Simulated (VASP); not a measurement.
# Settings for As: surface energy

As, slab, 11 atoms in the cell. RPBE; PAW potentials As (PBE set). VASP 6.6.1.

Wanted: surface energy, atoms not relaxed within 0.02 J/m²; face levels within 0.04 eV.

Crystal: As, Pm-3m; Face: (1 1 0); Starting cell: bulk cell relaxed first with the same functional.

Face levels: vacuum level at each face, counted from the Fermi level.

The series start from vacuum (Å): 12; k spacing (1/Å): 0.25; Smearing SIGMA (eV): 0.1; Cutoff ENCUT (eV): 270; SCF threshold EDIFF (eV): 1e-6; PREC: Accurate; ALGO: Normal; atomic planes: 4. Each series keeps the choices made before it, and each single choice may use up half of a tolerance. Times cover all steps of a run.

## Vacuum (Å)

| Vacuum (Å) | Surface energy, atoms not relaxed (J/m²) | Face levels, largest deviation (eV) | Time (s) |
|---|---|---|---|
| 5 | 0.425 | 0.086 | 37 |
| 7 | 0.442 | 0.008 | 38 |
| 9 | 0.444 | 0.021 | 41 |
| 12 | 0.444 | 0.000 | 52 |
| 15 | 0.443 | 0.001 | 48 |
| 20 (reference) | 0.443 | 0.000 | 57 |

Chosen: 12, the loosest value from which every tighter one stays within half of the tolerance.

## k spacing (1/Å)

| k spacing (1/Å) | Surface energy, atoms not relaxed (J/m²) | Face levels, largest deviation (eV) | Time (s) |
|---|---|---|---|
| 0.6 | 0.538 | 0.027 | 21 |
| 0.45 | 0.401 | 0.029 | 26 |
| 0.35 | 0.536 | 0.058 | 26 |
| 0.25 | 0.444 | 0.047 | 52 |
| 0.2 | 0.426 | 0.026 | 46 |
| 0.15 | 0.445 | 0.026 | 90 |
| 0.12 (reference) | 0.449 | 0.000 | 124 |

Chosen: 0.12; the next looser run is off by more than half of the tolerance, so convergence isn't shown beyond this value.

## Smearing SIGMA (eV)

| Smearing SIGMA (eV) | Surface energy, atoms not relaxed (J/m²) | Face levels, largest deviation (eV) | Time (s) |
|---|---|---|---|
| 0.4 | 0.447 | 0.012 | 118 |
| 0.3 | 0.447 | 0.010 | 97 |
| 0.2 | 0.449 | 0.008 | 98 |
| 0.1 | 0.449 | 0.005 | 124 |
| 0.05 (reference) | 0.449 | 0.000 | 96 |

Chosen: 0.4.

These runs use the 20 × 14 × 1 mesh.

## Cutoff ENCUT (eV)

| Cutoff ENCUT (eV) | Surface energy, atoms not relaxed (J/m²) | Face levels, largest deviation (eV) | Time (s) |
|---|---|---|---|
| 170 | 0.446 | 0.003 | 57 |
| 210 | 0.447 | 0.001 | 70 |
| 240 | 0.447 | 0.001 | 78 |
| 270 | 0.447 | 0.001 | 118 |
| 320 | 0.447 | 0.000 | 111 |
| 380 (reference) | 0.447 | 0.000 | 189 |

Chosen: 170.

## SCF threshold EDIFF (eV)

| SCF threshold EDIFF (eV) | Surface energy, atoms not relaxed (J/m²) | Face levels, largest deviation (eV) | Time (s) |
|---|---|---|---|
| 0.001 | 0.446 | 0.104 | 39 |
| 0.0001 | 0.446 | 0.065 | 42 |
| 1e-5 | 0.446 | 0.000 | 53 |
| 1e-6 | 0.446 | 0.000 | 57 |
| 1e-7 (reference) | 0.446 | 0.000 | 62 |

Chosen: 1e-5.

## PREC

| PREC | Surface energy, atoms not relaxed (J/m²) | Face levels, largest deviation (eV) | Time (s) |
|---|---|---|---|
| Accurate | 0.446 | 0.000 | 53 |
| Normal | 0.445 | 0.002 | 39 |

Chosen: Accurate; no other choice that stays within half of the tolerance saves 30 % of the time.

## ALGO

| ALGO | Surface energy, atoms not relaxed (J/m²) | Face levels, largest deviation (eV) | Time (s) |
|---|---|---|---|
| Normal | 0.446 | 0.000 | 53 |
| Fast | 0.446 | 0.005 | 49 |
| All | 0.446 | 0.006 | 52 |

Chosen: Normal.

## Atomic planes

| Atomic planes | Surface energy, atoms not relaxed (J/m²) | Face levels, largest deviation (eV) | Time (s) |
|---|---|---|---|
| 3 | 0.365 | 0.224 | 50 |
| 4 | 0.446 | 0.067 | 53 |
| 6 | 0.458 | 0.064 | 71 |
| 7 | 0.319 | 0.015 | 81 |
| 9 | 0.360 | 0.018 | 134 |
| 11 (reference) | 0.390 | 0.000 | 160 |

Chosen: 11; the next looser run is off by more than half of the tolerance, so convergence isn't shown beyond this value.

## All choices together

| Input | Surface energy, atoms not relaxed (J/m²) | Face levels, largest deviation (eV) | Time (s) |
|---|---|---|---|
| program defaults, thin vacuum, coarse mesh (naive) | 0.421 | 0.171 | 8.8 |
| chosen settings | 0.390 | 0.009 | 160 |
| reference settings throughout | 0.396 | 0.000 | 916 |

The chosen settings stay within the tolerance of the reference run, but the reference itself isn't shown to be converged in: k spacing (1/Å), atomic planes.

Values of the reference run: Face levels: 4.562, 4.562 eV.

## The input

INCAR.step1:
```
ALGO = Normal
EDIFF = 1E-5
ENCUT = 170
GGA = RP
ISMEAR = 1
KPAR = 4
LASPH = T
LCHARG = F
LREAL = F
LWAVE = F
NELM = 120
PREC = Accurate
SIGMA = 0.4
```

INCAR.step2, as INCAR.step1 but for:
```
+ DIPOL = 0.5 0.5 0.5
+ IDIPOL = 3
+ LDIPOL = T
+ LVACPOTAV = T
+ LVHAR = T
```

KPOINTS.step1:
```
Automatic mesh
0
Gamma
  20 14 27
  0 0 0
```

KPOINTS.step2:
```
Automatic mesh
0
Gamma
  20 14 1
  0 0 0
```

POSCAR.step1:
```
As
1.0
    2.7519178986      0.0000000000      0.0000000000
    0.0000000000      3.8917996147      0.0000000000
    0.0000000000      1.9458998073      1.9458998073
As
1
Direct
    0.5000000000      0.5000000000      0.0000000000
```

POSCAR.step2:
```
As
1.0
    2.7519178986      0.0000000000      0.0000000000
    0.0000000000      3.8917996147      0.0000000000
    0.0000000000      0.0000000000     31.4589980725
As
11
Direct
    0.5000000000      0.7500000000      0.1907244467
    0.5000000000      0.2500000000      0.2525795573
    0.5000000000      0.7500000000      0.3144346680
    0.5000000000      0.2500000000      0.3762897786
    0.5000000000      0.7499999999      0.4381448894
    0.5000000000      0.2499999999      0.5000000000
    0.5000000000      0.7499999999      0.5618551106
    0.5000000000      0.2499999999      0.6237102214
    0.5000000000      0.7499999999      0.6855653320
    0.5000000000      0.2499999999      0.7474204427
    0.5000000000      0.7499999999      0.8092755533
```

Commands (each step's output is kept before the next begins):
```
cat potpaw_PBE.64/As/POTCAR > POTCAR
cp INCAR.step1 INCAR
cp KPOINTS.step1 KPOINTS
cp POSCAR.step1 POSCAR
mpirun -np 4 vasp_std > vasp.out
rm WAVECAR CHG
cp INCAR.step2 INCAR
cp KPOINTS.step2 KPOINTS
cp POSCAR.step2 POSCAR
mpirun -np 4 vasp_std > vasp.out
```

Limits: The atoms keep their starting positions, so the number serves for convergence, not as the relaxed result.

The chosen input took VASP 6.6.1 160 s on 4 cores (AMD EPYC 7571), a shared host.

## An input that fails: vacuum far too thin

It runs to its end, but against the unchanged starting input it is off by 0.234 J/m² in the surface energy, atoms not relaxed, 5.780 eV in the face levels.

Vacuum (Å): 12 becomes 2.

Changes against the starting input:
```
(POSCAR.step2)
-    0.0000000000      0.0000000000     17.8376994218
+    0.0000000000      0.0000000000      7.8376994218
-    0.5000000000      0.7500000000      0.3363662465
-    0.5000000000      0.2500000000      0.4454554155
-    0.5000000000      0.7500000000      0.5545445845
-    0.5000000000      0.2500000000      0.6636337535
+    0.5000000000      0.7500000000      0.1275884601
+    0.5000000000      0.2500000000      0.3758628200
+    0.5000000000      0.7500000000      0.6241371800
+    0.5000000000      0.2500000000      0.8724115399
```
